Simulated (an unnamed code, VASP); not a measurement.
# Si3N4 (P6_3/m) in two plane-wave programs

Aim: how closely do two programs agree when they are given the same cell, functional and k mesh? The cell is taken from a series of runs on this material, whose earlier steps may have relaxed, scaled, displaced or heated it; both programs get it as it stands.

Calculated with the unnamed code; plane waves, with VASP 6.6.1 beside it; PBEsol.

**1. Set-up**

The cell holds 210 atoms: 90 Si and 120 N. Its edges and angles: a = 13.206 Å, b = 13.206 Å, c = 14.551 Å, α = 90.0°, β = 90.0°, γ = 120.0°.

**2. The unnamed code: single point, PBEsol**

The unnamed code runs on its PAW soft_1 files.

With cell and atoms fixed, the geometry can't cause a difference; cores, projectors, grids and the points listed under the comparison can.

The input, input.yaml:

```yaml
crystal:
  lattice:
    - [11.4366837151, 6.6029724215, 0.0]
    - [-11.4366837151, 6.6029724215, 0.0]
    - [0.0, 0.0, 14.5512817439]
  atoms:
    - { symbol: Si, position: [0.0195005204, 0.8065554759, 0.15] }
    - { symbol: Si, position: [0.3528338538, 0.4732221425, 0.15] }
    - { symbol: Si, position: [0.6861671871, 0.1398888092, 0.15] }
    - { symbol: Si, position: [0.2129450446, 0.0195005204, 0.05] }
    - { symbol: Si, position: [0.5462783779, 0.6861671871, 0.05] }
    - { symbol: Si, position: [0.8796117112, 0.3528338538, 0.05] }
    - { symbol: Si, position: [0.1398888092, 0.4537216221, 0.05] }
    - { symbol: Si, position: [0.4732221425, 0.1203882888, 0.05] }
    - { symbol: Si, position: [0.8065554759, 0.7870549554, 0.05] }
    - { symbol: Si, position: [0.1934445241, 0.2129450446, 0.15] }
    - { symbol: Si, position: [0.5267778575, 0.8796117112, 0.15] }
    - { symbol: Si, position: [0.8601111908, 0.5462783779, 0.15] }
    - { symbol: Si, position: [0.1203882888, 0.6471661462, 0.15] }
    - { symbol: Si, position: [0.4537216221, 0.3138328129, 0.15] }
    - { symbol: Si, position: [0.7870549554, 0.9804994796, 0.15] }
    - { symbol: Si, position: [0.3138328129, 0.8601111908, 0.05] }
    - { symbol: Si, position: [0.6471661462, 0.5267778575, 0.05] }
    - { symbol: Si, position: [0.9804994796, 0.1934445241, 0.05] }
    - { symbol: "N", position: [0.0, 0.6666666667, 0.15] }
    - { symbol: "N", position: [0.3333333333, 0.3333333334, 0.15] }
    - { symbol: "N", position: [0.6666666667, 0.0, 0.15] }
    - { symbol: "N", position: [0.0, 0.3333333333, 0.05] }
    - { symbol: "N", position: [0.3333333333, 0.0, 0.05] }
    - { symbol: "N", position: [0.6666666667, 0.6666666666, 0.05] }
    - { symbol: "N", position: [0.213458444, 0.4565327152, 0.15] }
    - { symbol: "N", position: [0.5467917774, 0.1231993818, 0.15] }
    - { symbol: "N", position: [0.8801251107, 0.7898660485, 0.15] }
    - { symbol: "N", position: [0.0902590622, 0.8801251107, 0.05] }
    - { symbol: "N", position: [0.4235923955, 0.5467917774, 0.05] }
    - { symbol: "N", position: [0.7569257289, 0.213458444, 0.05] }
    - { symbol: "N", position: [0.1231993818, 0.5764076045, 0.05] }
    - { symbol: "N", position: [0.4565327152, 0.2430742711, 0.05] }
    - { symbol: "N", position: [0.7898660485, 0.9097409378, 0.05] }
    - { symbol: "N", position: [0.2101339515, 0.0902590622, 0.15] }
    - { symbol: "N", position: [0.5434672848, 0.7569257289, 0.15] }
    - { symbol: "N", position: [0.8768006182, 0.4235923955, 0.15] }
    - { symbol: "N", position: [0.1198748893, 0.2101339515, 0.05] }
    - { symbol: "N", position: [0.4532082226, 0.8768006182, 0.05] }
    - { symbol: "N", position: [0.786541556, 0.5434672848, 0.05] }
    - { symbol: "N", position: [0.2430742711, 0.786541556, 0.15] }
    - { symbol: "N", position: [0.5764076045, 0.4532082226, 0.15] }
    - { symbol: "N", position: [0.9097409378, 0.1198748893, 0.15] }
    - { symbol: Si, position: [0.0195005204, 0.8065554759, 0.35] }
    - { symbol: Si, position: [0.3528338538, 0.4732221425, 0.35] }
    - { symbol: Si, position: [0.6861671871, 0.1398888092, 0.35] }
    - { symbol: Si, position: [0.2129450446, 0.0195005204, 0.25] }
    - { symbol: Si, position: [0.5462783779, 0.6861671871, 0.25] }
    - { symbol: Si, position: [0.8796117112, 0.3528338538, 0.25] }
    - { symbol: Si, position: [0.1398888092, 0.4537216221, 0.25] }
    - { symbol: Si, position: [0.4732221425, 0.1203882888, 0.25] }
    - { symbol: Si, position: [0.8065554759, 0.7870549554, 0.25] }
    - { symbol: Si, position: [0.1934445241, 0.2129450446, 0.35] }
    - { symbol: Si, position: [0.5267778575, 0.8796117112, 0.35] }
    - { symbol: Si, position: [0.8601111908, 0.5462783779, 0.35] }
    - { symbol: Si, position: [0.1203882888, 0.6471661462, 0.35] }
    - { symbol: Si, position: [0.4537216221, 0.3138328129, 0.35] }
    - { symbol: Si, position: [0.7870549554, 0.9804994796, 0.35] }
    - { symbol: Si, position: [0.3138328129, 0.8601111908, 0.25] }
    - { symbol: Si, position: [0.6471661462, 0.5267778575, 0.25] }
    - { symbol: Si, position: [0.9804994796, 0.1934445241, 0.25] }
    - { symbol: "N", position: [0.0, 0.6666666667, 0.35] }
    - { symbol: "N", position: [0.3333333333, 0.3333333334, 0.35] }
    - { symbol: "N", position: [0.6666666667, 0.0, 0.35] }
    - { symbol: "N", position: [0.0, 0.3333333333, 0.25] }
    - { symbol: "N", position: [0.3333333333, 0.0, 0.25] }
    - { symbol: "N", position: [0.6666666667, 0.6666666666, 0.25] }
    - { symbol: "N", position: [0.213458444, 0.4565327152, 0.35] }
    - { symbol: "N", position: [0.5467917774, 0.1231993818, 0.35] }
    - { symbol: "N", position: [0.8801251107, 0.7898660485, 0.35] }
    - { symbol: "N", position: [0.0902590622, 0.8801251107, 0.25] }
    - { symbol: "N", position: [0.4235923955, 0.5467917774, 0.25] }
    - { symbol: "N", position: [0.7569257289, 0.213458444, 0.25] }
    - { symbol: "N", position: [0.1231993818, 0.5764076045, 0.25] }
    - { symbol: "N", position: [0.4565327152, 0.2430742711, 0.25] }
    - { symbol: "N", position: [0.7898660485, 0.9097409378, 0.25] }
    - { symbol: "N", position: [0.2101339515, 0.0902590622, 0.35] }
    - { symbol: "N", position: [0.5434672848, 0.7569257289, 0.35] }
    - { symbol: "N", position: [0.8768006182, 0.4235923955, 0.35] }
    - { symbol: "N", position: [0.1198748893, 0.2101339515, 0.25] }
    - { symbol: "N", position: [0.4532082226, 0.8768006182, 0.25] }
    - { symbol: "N", position: [0.786541556, 0.5434672848, 0.25] }
    - { symbol: "N", position: [0.2430742711, 0.786541556, 0.35] }
    - { symbol: "N", position: [0.5764076045, 0.4532082226, 0.35] }
    - { symbol: "N", position: [0.9097409378, 0.1198748893, 0.35] }
    - { symbol: Si, position: [0.0195005204, 0.8065554759, 0.55] }
    - { symbol: Si, position: [0.3528338538, 0.4732221425, 0.55] }
    - { symbol: Si, position: [0.6861671871, 0.1398888092, 0.55] }
    - { symbol: Si, position: [0.2129450446, 0.0195005204, 0.45] }
    - { symbol: Si, position: [0.5462783779, 0.6861671871, 0.45] }
    - { symbol: Si, position: [0.8796117112, 0.3528338538, 0.45] }
    - { symbol: Si, position: [0.1398888092, 0.4537216221, 0.45] }
    - { symbol: Si, position: [0.4732221425, 0.1203882888, 0.45] }
    - { symbol: Si, position: [0.8065554759, 0.7870549554, 0.45] }
    - { symbol: Si, position: [0.1934445241, 0.2129450446, 0.55] }
    - { symbol: Si, position: [0.5267778575, 0.8796117112, 0.55] }
    - { symbol: Si, position: [0.8601111908, 0.5462783779, 0.55] }
    - { symbol: Si, position: [0.1203882888, 0.6471661462, 0.55] }
    - { symbol: Si, position: [0.4537216221, 0.3138328129, 0.55] }
    - { symbol: Si, position: [0.7870549554, 0.9804994796, 0.55] }
    - { symbol: Si, position: [0.3138328129, 0.8601111908, 0.45] }
    - { symbol: Si, position: [0.6471661462, 0.5267778575, 0.45] }
    - { symbol: Si, position: [0.9804994796, 0.1934445241, 0.45] }
    - { symbol: "N", position: [0.0, 0.6666666667, 0.55] }
    - { symbol: "N", position: [0.3333333333, 0.3333333334, 0.55] }
    - { symbol: "N", position: [0.6666666667, 0.0, 0.55] }
    - { symbol: "N", position: [0.0, 0.3333333333, 0.45] }
    - { symbol: "N", position: [0.3333333333, 0.0, 0.45] }
    - { symbol: "N", position: [0.6666666667, 0.6666666666, 0.45] }
    - { symbol: "N", position: [0.213458444, 0.4565327152, 0.55] }
    - { symbol: "N", position: [0.5467917774, 0.1231993818, 0.55] }
    - { symbol: "N", position: [0.8801251107, 0.7898660485, 0.55] }
    - { symbol: "N", position: [0.0902590622, 0.8801251107, 0.45] }
    - { symbol: "N", position: [0.4235923955, 0.5467917774, 0.45] }
    - { symbol: "N", position: [0.7569257289, 0.213458444, 0.45] }
    - { symbol: "N", position: [0.1231993818, 0.5764076045, 0.45] }
    - { symbol: "N", position: [0.4565327152, 0.2430742711, 0.45] }
    - { symbol: "N", position: [0.7898660485, 0.9097409378, 0.45] }
    - { symbol: "N", position: [0.2101339515, 0.0902590622, 0.55] }
    - { symbol: "N", position: [0.5434672848, 0.7569257289, 0.55] }
    - { symbol: "N", position: [0.8768006182, 0.4235923955, 0.55] }
    - { symbol: "N", position: [0.1198748893, 0.2101339515, 0.45] }
    - { symbol: "N", position: [0.4532082226, 0.8768006182, 0.45] }
    - { symbol: "N", position: [0.786541556, 0.5434672848, 0.45] }
    - { symbol: "N", position: [0.2430742711, 0.786541556, 0.55] }
    - { symbol: "N", position: [0.5764076045, 0.4532082226, 0.55] }
    - { symbol: "N", position: [0.9097409378, 0.1198748893, 0.55] }
    - { symbol: Si, position: [0.0195005204, 0.8065554759, 0.75] }
    - { symbol: Si, position: [0.3528338538, 0.4732221425, 0.75] }
    - { symbol: Si, position: [0.6861671871, 0.1398888092, 0.75] }
    - { symbol: Si, position: [0.2129450446, 0.0195005204, 0.65] }
    - { symbol: Si, position: [0.5462783779, 0.6861671871, 0.65] }
    - { symbol: Si, position: [0.8796117112, 0.3528338538, 0.65] }
    - { symbol: Si, position: [0.1398888092, 0.4537216221, 0.65] }
    - { symbol: Si, position: [0.4732221425, 0.1203882888, 0.65] }
    - { symbol: Si, position: [0.8065554759, 0.7870549554, 0.65] }
    - { symbol: Si, position: [0.1934445241, 0.2129450446, 0.75] }
    - { symbol: Si, position: [0.5267778575, 0.8796117112, 0.75] }
    - { symbol: Si, position: [0.8601111908, 0.5462783779, 0.75] }
    - { symbol: Si, position: [0.1203882888, 0.6471661462, 0.75] }
    - { symbol: Si, position: [0.4537216221, 0.3138328129, 0.75] }
    - { symbol: Si, position: [0.7870549554, 0.9804994796, 0.75] }
    - { symbol: Si, position: [0.3138328129, 0.8601111908, 0.65] }
    - { symbol: Si, position: [0.6471661462, 0.5267778575, 0.65] }
    - { symbol: Si, position: [0.9804994796, 0.1934445241, 0.65] }
    - { symbol: "N", position: [0.0, 0.6666666667, 0.75] }
    - { symbol: "N", position: [0.3333333333, 0.3333333334, 0.75] }
    - { symbol: "N", position: [0.6666666667, 0.0, 0.75] }
    - { symbol: "N", position: [0.0, 0.3333333333, 0.65] }
    - { symbol: "N", position: [0.3333333333, 0.0, 0.65] }
    - { symbol: "N", position: [0.6666666667, 0.6666666666, 0.65] }
    - { symbol: "N", position: [0.213458444, 0.4565327152, 0.75] }
    - { symbol: "N", position: [0.5467917774, 0.1231993818, 0.75] }
    - { symbol: "N", position: [0.8801251107, 0.7898660485, 0.75] }
    - { symbol: "N", position: [0.0902590622, 0.8801251107, 0.65] }
    - { symbol: "N", position: [0.4235923955, 0.5467917774, 0.65] }
    - { symbol: "N", position: [0.7569257289, 0.213458444, 0.65] }
    - { symbol: "N", position: [0.1231993818, 0.5764076045, 0.65] }
    - { symbol: "N", position: [0.4565327152, 0.2430742711, 0.65] }
    - { symbol: "N", position: [0.7898660485, 0.9097409378, 0.65] }
    - { symbol: "N", position: [0.2101339515, 0.0902590622, 0.75] }
    - { symbol: "N", position: [0.5434672848, 0.7569257289, 0.75] }
    - { symbol: "N", position: [0.8768006182, 0.4235923955, 0.75] }
    - { symbol: "N", position: [0.1198748893, 0.2101339515, 0.65] }
    - { symbol: "N", position: [0.4532082226, 0.8768006182, 0.65] }
    - { symbol: "N", position: [0.786541556, 0.5434672848, 0.65] }
    - { symbol: "N", position: [0.2430742711, 0.786541556, 0.75] }
    - { symbol: "N", position: [0.5764076045, 0.4532082226, 0.75] }
    - { symbol: "N", position: [0.9097409378, 0.1198748893, 0.75] }
    - { symbol: Si, position: [0.0195005204, 0.8065554759, 0.95] }
    - { symbol: Si, position: [0.3528338538, 0.4732221425, 0.95] }
    - { symbol: Si, position: [0.6861671871, 0.1398888092, 0.95] }
    - { symbol: Si, position: [0.2129450446, 0.0195005204, 0.85] }
    - { symbol: Si, position: [0.5462783779, 0.6861671871, 0.85] }
    - { symbol: Si, position: [0.8796117112, 0.3528338538, 0.85] }
    - { symbol: Si, position: [0.1398888092, 0.4537216221, 0.85] }
    - { symbol: Si, position: [0.4732221425, 0.1203882888, 0.85] }
    - { symbol: Si, position: [0.8065554759, 0.7870549554, 0.85] }
    - { symbol: Si, position: [0.1934445241, 0.2129450446, 0.95] }
    - { symbol: Si, position: [0.5267778575, 0.8796117112, 0.95] }
    - { symbol: Si, position: [0.8601111908, 0.5462783779, 0.95] }
    - { symbol: Si, position: [0.1203882888, 0.6471661462, 0.95] }
    - { symbol: Si, position: [0.4537216221, 0.3138328129, 0.95] }
    - { symbol: Si, position: [0.7870549554, 0.9804994796, 0.95] }
    - { symbol: Si, position: [0.3138328129, 0.8601111908, 0.85] }
    - { symbol: Si, position: [0.6471661462, 0.5267778575, 0.85] }
    - { symbol: Si, position: [0.9804994796, 0.1934445241, 0.85] }
    - { symbol: "N", position: [0.0, 0.6666666667, 0.95] }
    - { symbol: "N", position: [0.3333333333, 0.3333333334, 0.95] }
    - { symbol: "N", position: [0.6666666667, 0.0, 0.95] }
    - { symbol: "N", position: [0.0, 0.3333333333, 0.85] }
    - { symbol: "N", position: [0.3333333333, 0.0, 0.85] }
    - { symbol: "N", position: [0.6666666667, 0.6666666666, 0.85] }
    - { symbol: "N", position: [0.213458444, 0.4565327152, 0.95] }
    - { symbol: "N", position: [0.5467917774, 0.1231993818, 0.95] }
    - { symbol: "N", position: [0.8801251107, 0.7898660485, 0.95] }
    - { symbol: "N", position: [0.0902590622, 0.8801251107, 0.85] }
    - { symbol: "N", position: [0.4235923955, 0.5467917774, 0.85] }
    - { symbol: "N", position: [0.7569257289, 0.213458444, 0.85] }
    - { symbol: "N", position: [0.1231993818, 0.5764076045, 0.85] }
    - { symbol: "N", position: [0.4565327152, 0.2430742711, 0.85] }
    - { symbol: "N", position: [0.7898660485, 0.9097409378, 0.85] }
    - { symbol: "N", position: [0.2101339515, 0.0902590622, 0.95] }
    - { symbol: "N", position: [0.5434672848, 0.7569257289, 0.95] }
    - { symbol: "N", position: [0.8768006182, 0.4235923955, 0.95] }
    - { symbol: "N", position: [0.1198748893, 0.2101339515, 0.85] }
    - { symbol: "N", position: [0.4532082226, 0.8768006182, 0.85] }
    - { symbol: "N", position: [0.786541556, 0.5434672848, 0.85] }
    - { symbol: "N", position: [0.2430742711, 0.786541556, 0.95] }
    - { symbol: "N", position: [0.5764076045, 0.4532082226, 0.95] }
    - { symbol: "N", position: [0.9097409378, 0.1198748893, 0.95] }
basis:
  ecutwfc: 420
  xc_grid: 2
hamiltonian:
  xc: pbesol
  pseudopotentials: { kind: paw, paw: { folder: soft_1 }, xc_functional: pbe }
kpoints:
  mp_grid: { grid: [1, 1, 1] }
scf:
  occupations: { method: fermi_dirac, width: 0.01 }
  max_iter: 100
  lower_state_search: "off"
checkpoint:
  write: "../pristine.sampling_gamma.run"
  compress: false
  write_wavefunctions: false
  write_every: 100000
```

On the command line:

```console
dft run input.yaml --threads 32 --pin off --max-ram 84787MiB --backend cuda --events-out ev --progress --plain --runs-dir out --max-vram 78GiB
```

Numbers of over 12 decimals in the logs are rounded to 6 here.

What it wrote:

```text
Engine: dft, aarch64-unknown-linux-gnu
Pseudopotentials: kind: paw
Pseudopotential: Si, paw, valence charge 4, recommended cutoff 420 eV (normal), soft_1/Si.paw
Pseudopotential: N, paw, valence charge 5, recommended cutoff 420 eV (normal), soft_1/N.paw
Functional definition: PBEsol
  exchange = pbesol_x
  correlation = pbesol_c
device memory: the entry about to start is reckoned to put 6.6 GiB on a device that reports 178.6 GiB free (of which the cap on the GPU budget leaves the run 78.0 GiB)
GPU FFT provider: cuFFT
GPU libraries: cuBLAS 13.8.1, cuFFT 12.4.0, cuSOLVER 12.3.2
GPU matrix products: emulated (plane waves: as basis.precision tells), large ones in fixed point in workspaces of 1.00 GiB
Crystal: 210 atoms, lattice volume = 2197.712 Å³
Basis set: ecut = 420 eV, 42889 PW (Γ), exchange–correlation on 180×180×200 points (8 copies of the dense FFT grid, shifted against one another)
Bands: 690, of which v1, the nominal top of the filled ones, is band 480 counted from 1 (479 counted from 0)
Symmetry: 180 space group operations
Space group: P63/m (ITA 176), of the structure as read, at distance tolerance 1.3e-4 Å
k-points: 1
Non-local potential: Si, projectors of the file, l = 0: 2, l = 1: 2, l = 2: 1
Non-local potential: N, projectors of the file, l = 0: 2, l = 1: 2, l = 2: 1
PAW form: soft (Blöchl's): semilocal exchange-correlation on the pseudo side does not see the compensation charge
PAW frozen core: Si, regenerated for the run's functional, and the local potential with it (the file was generated under x = pbe(κ = 0.804, μ = 0.219515), c = pbe(β = 0.066725))
PAW frozen core: N, regenerated for the run's functional, and the local potential with it (the file was generated under x = pbe(κ = 0.804, μ = 0.219515), c = pbe(β = 0.066725))
PAW one-centre angular grid: Si, 110 points (default); XC on 64 Gauss nodes
PAW one-centre angular grid: N, 110 points (default); XC on 64 Gauss nodes
Initial density: superposition of atomic densities (chi_scale 0.1, normalization cell, long waves kept (reshape's long-wave potential 0.02 eV rms))
Initial wavefunctions: pseudopotential atomic-orbital guess
GPU buffer pool allocated for 810000 grid points (all kernels)
GPU transforms: local potential and band sums: pruned to the plane-wave sphere, on 90×90×100
Functional: x = pbesol(κ = 0.804, μ = 0.123457), c = pbesol(β = 0.046)
SCF iter   1: F=—  HF=-101765.832439 eV  |Δ(HF+E_count)|=         —  Δρ=1.48e-1  dr2=5.02e2  Hψ=3118
preconditioner: auto → Resta (q_TF=auto, 2.377 Å⁻¹)  ε∞=3.6  [insulator: Δε(μ)=5.847 eV  Ē_g=15.339 eV  σ=0.010 eV  W_gap=1.00  n_scr=502 (ndim 8)  ℏωp=24.5 eV  f_vac=0.010  D(μ)=0.00/eV (n_scr^D=0)  ε∞_Penn≈3.6]
SCF iter   2: F=—  HF=-101613.419431 eV  |Δ(HF+E_count)|=    1.52e2  Δρ=4.84e-2  dr2=2.92e1  Hψ=1644
SCF iter   3: F=—  HF=-101608.068550 eV  |Δ(HF+E_count)|=    5.35e0  Δρ=2.38e-2  dr2=6.82e0  Hψ=640
automatic band count: iteration 3 solves 556 bands in place of 690: the levels show a gap, and the empty bands left out lie too high to hold charge; the band table lists the bands solved (type scf.n_extra_bands for more)
SCF iter   4: F=—  HF=-101607.030981 eV  |Δ(HF+E_count)|=    1.04e0  Δρ=2.06e-3  dr2=1.20e-1  Hψ=496
SCF iter   5: F=—  HF=-101607.110083 eV  |Δ(HF+E_count)|=   7.91e-2  Δρ=1.56e-3  dr2=5.51e-2  Hψ=983
SCF iter   6: F=—  HF=-101607.107865 eV  |Δ(HF+E_count)|=   2.22e-3  Δρ=4.25e-4  dr2=4.75e-3  Hψ=948
SCF iter   7: F=—  HF=-101607.112287 eV  |Δ(HF+E_count)|=   4.42e-3  Δρ=9.45e-5  dr2=3.21e-4  Hψ=976
SCF iter   8: F=—  HF=-101607.112863 eV  |Δ(HF+E_count)|=   5.77e-4  Δρ=2.27e-5  dr2=1.31e-5  Hψ=976
SCF iter   9: F=—  HF=-101607.111797 eV  |Δ(HF+E_count)|=   1.07e-3  Δρ=3.17e-6  dr2=2.10e-7  Hψ=1042
SCF iter  10: F=-101607.111797 eV  HF=-101607.111797 eV  |Δ(HF+E_count)|=   4.73e-7  Δρ=6.18e-7  dr2=7.22e-9  Hψ=1346
SCF 1 converged in 10 iterations: F = -101607.111797 eV  dr2 = 7.22e-9
  greatest PAW one-centre occupation: 0.791 electrons in one spin orbital (limit 2), on the N atom at site 191 (counted from 0), in its partial waves of l = 0
SCF converged after 10 iterations
Free energy (F): -101607.111797 eV
Harris-Foulkes:  -101607.111797 eV  (|F-HF|=1.19e-9)
Internal energy: -101607.111797 eV  (E = F + TS)
E sigma→0 (E₀):  -101607.111797 eV
Fermi energy:    10.213940 eV
--- Per-component energies (eV) ---
  E_band       = 802.027810
  E_kinetic    = 19919.370884
  E_local      = -30414.206219  (includes V_loc(G=0)·N_el)
  E_nonlocal   = 6117.140731
  E_hartree    = 10698.129868
  E_xc         = -12290.063494
  E_vxc        = -13553.034468  (∫ρ·V_xc dr)
  E_paw        = -59658.571289  (= ΣΔE_a)
  E_vpaw       = -2663.621023  (= ΣTr[D̂ρ^β])
  E_aug_tail   = 0.107561  (compensation charges beyond the density's cutoff)
  E_ewald      = -35985.232161
  E_core_change = 6.212321  (= ΣΔE_core)
  E_smearing   = -0.000000  (= −TS)
  E_closure    = -0.000000  (closes the sum)
  Σ components = -101607.111797   (vs F -101607.111797, Δ=0.00e0)
```

The job ended after 1.4 s (1 × NVIDIA GB200 (shared by up to 2 runs) with 32 threads of Arm Neoverse V2, shared host; peak memory 1.2 GiB).

[end of part 1 of 2]

[Lines on the potential files, build, host, timing and source positions are cut from VASP's logs without a mark.]

[Logs are printed without paths, hosts, clocks, repeated set-up lines and the standing remarks that a program may print on its own settings, such as how far it seeks lower states.]

[Hosts, paths, dates, database ids (printed as entryN), source tags and the programs' standing remarks are cut or masked in the printed files.]

[VASP runs that did not converge can be left out without a line of their own.]
